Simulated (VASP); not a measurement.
# Mo: free-energy difference between two settings

Mo, Im-3m (no. 229), 6 atoms in the cell. PBE, thermodynamic integration between two settings; PAW potentials Mo (PBE set).

Temperature (K): 1450; Time per coupling point (ps): 0.6; Difference taken: PBE less LDA.

## Input

01/INCAR:
```
PREC = Normal
ENCUT = 250
EDIFF = 1e-05
LREAL = .FALSE.
ALGO = Fast
NELMIN = 4
NELM = 100
ISYM = 0
ISMEAR = 1
SIGMA = 0.2
LWAVE = .FALSE.
LCHARG = .FALSE.
IBRION = 0
ISIF = 2
TEBEG = 1450
POTIM = 3.0
RANDOM_SEED = 733989 0 0
MDALGO = 2
SMASS = 0
VCAIMAGES = 0.5
NCORE_IN_IMAGE1 = 2
NSW = 200
GGA = PE
```

02/INCAR:
```
PREC = Normal
ENCUT = 250
EDIFF = 1e-05
LREAL = .FALSE.
ALGO = Fast
NELMIN = 4
NELM = 100
ISYM = 0
ISMEAR = 1
SIGMA = 0.2
LWAVE = .FALSE.
LCHARG = .FALSE.
IBRION = 0
ISIF = 2
TEBEG = 1450
POTIM = 3.0
RANDOM_SEED = 733989 0 0
MDALGO = 2
SMASS = 0
VCAIMAGES = 0.5
NCORE_IN_IMAGE1 = 2
NSW = 200
GGA = CA
```

INCAR:
```
PREC     = Normal         # precision mode
ENCUT    = 250            # plane-wave cutoff, eV
EDIFF    = 1E-5           # SCF threshold, eV
LREAL    = F              # projectors in reciprocal space
ALGO     = Fast           # electronic algorithm
NELMIN   = 4            
NELM     = 100            # most SCF steps
ISYM     = 0            
ISMEAR   = 1              # smearing method
SIGMA    = 0.2            # smearing width, eV
LWAVE    = F              # write WAVECAR
LCHARG   = F              # write CHGCAR
IBRION   = 0              # ionic algorithm
ISIF     = 2              # what is computed and relaxed
TEBEG    = 1450         
POTIM    = 3.0            # step
RANDOM_SEED= 733989 0 0   
MDALGO   = 2            
SMASS    = 0            
VCAIMAGES= 0.5          
NCORE_IN_IMAGE1= 2            
NSW      = 200            # ionic steps
```

01/KPOINTS:
```
k-points
0
Gamma
  4 4 2
```

02/KPOINTS:
```
k-points
0
Gamma
  4 4 2
```

KPOINTS:
```
k-points
0
Gamma
  4 4 2
```

01/POSCAR:
```
Mo
1.0
    3.1676179438      0.0000000000      0.0000000000
    0.0000000000      3.1676179438      0.0000000000
    0.0000000000      0.0000000000      9.5028538314
Mo
6
Direct
    0.0000000000      0.0000000000      0.0000000000
    0.0000000000      0.0000000000      0.3333333333
    0.0000000000      0.0000000000      0.6666666667
    0.5000000000      0.5000000000      0.1666666667
    0.5000000000      0.5000000000      0.5000000000
    0.5000000000      0.5000000000      0.8333333333
```

02/POSCAR:
```
Mo
1.0
    3.1676179438      0.0000000000      0.0000000000
    0.0000000000      3.1676179438      0.0000000000
    0.0000000000      0.0000000000      9.5028538314
Mo
6
Direct
    0.0000000000      0.0000000000      0.0000000000
    0.0000000000      0.0000000000      0.3333333333
    0.0000000000      0.0000000000      0.6666666667
    0.5000000000      0.5000000000      0.1666666667
    0.5000000000      0.5000000000      0.5000000000
    0.5000000000      0.5000000000      0.8333333333
```

Commands:
```
cat potpaw_PBE.64/Mo/POTCAR > POTCAR
mpirun -np 4 vasp_std > vasp.out
```

## Result

- Free-energy difference (meV/atom): 1261.7
- Standard error (meV/atom): 3.6
- Energy difference of the perfect cell (meV/atom): 1247.3
- Thermal part (meV/atom): 14.3

Integrand over the coupling parameter:

| Lambda | Weight | Integrand (meV/atom) | Standard error |
|---|---|---|---|
| 0.5000 | 1.0000 | 1261.66 | 3.56 |

VASP 6.6.1 took 310 s on 4 cores (Intel Xeon Platinum 8259CL @ 2.50GHz (Skylake/Cascade Lake)), a shared host.
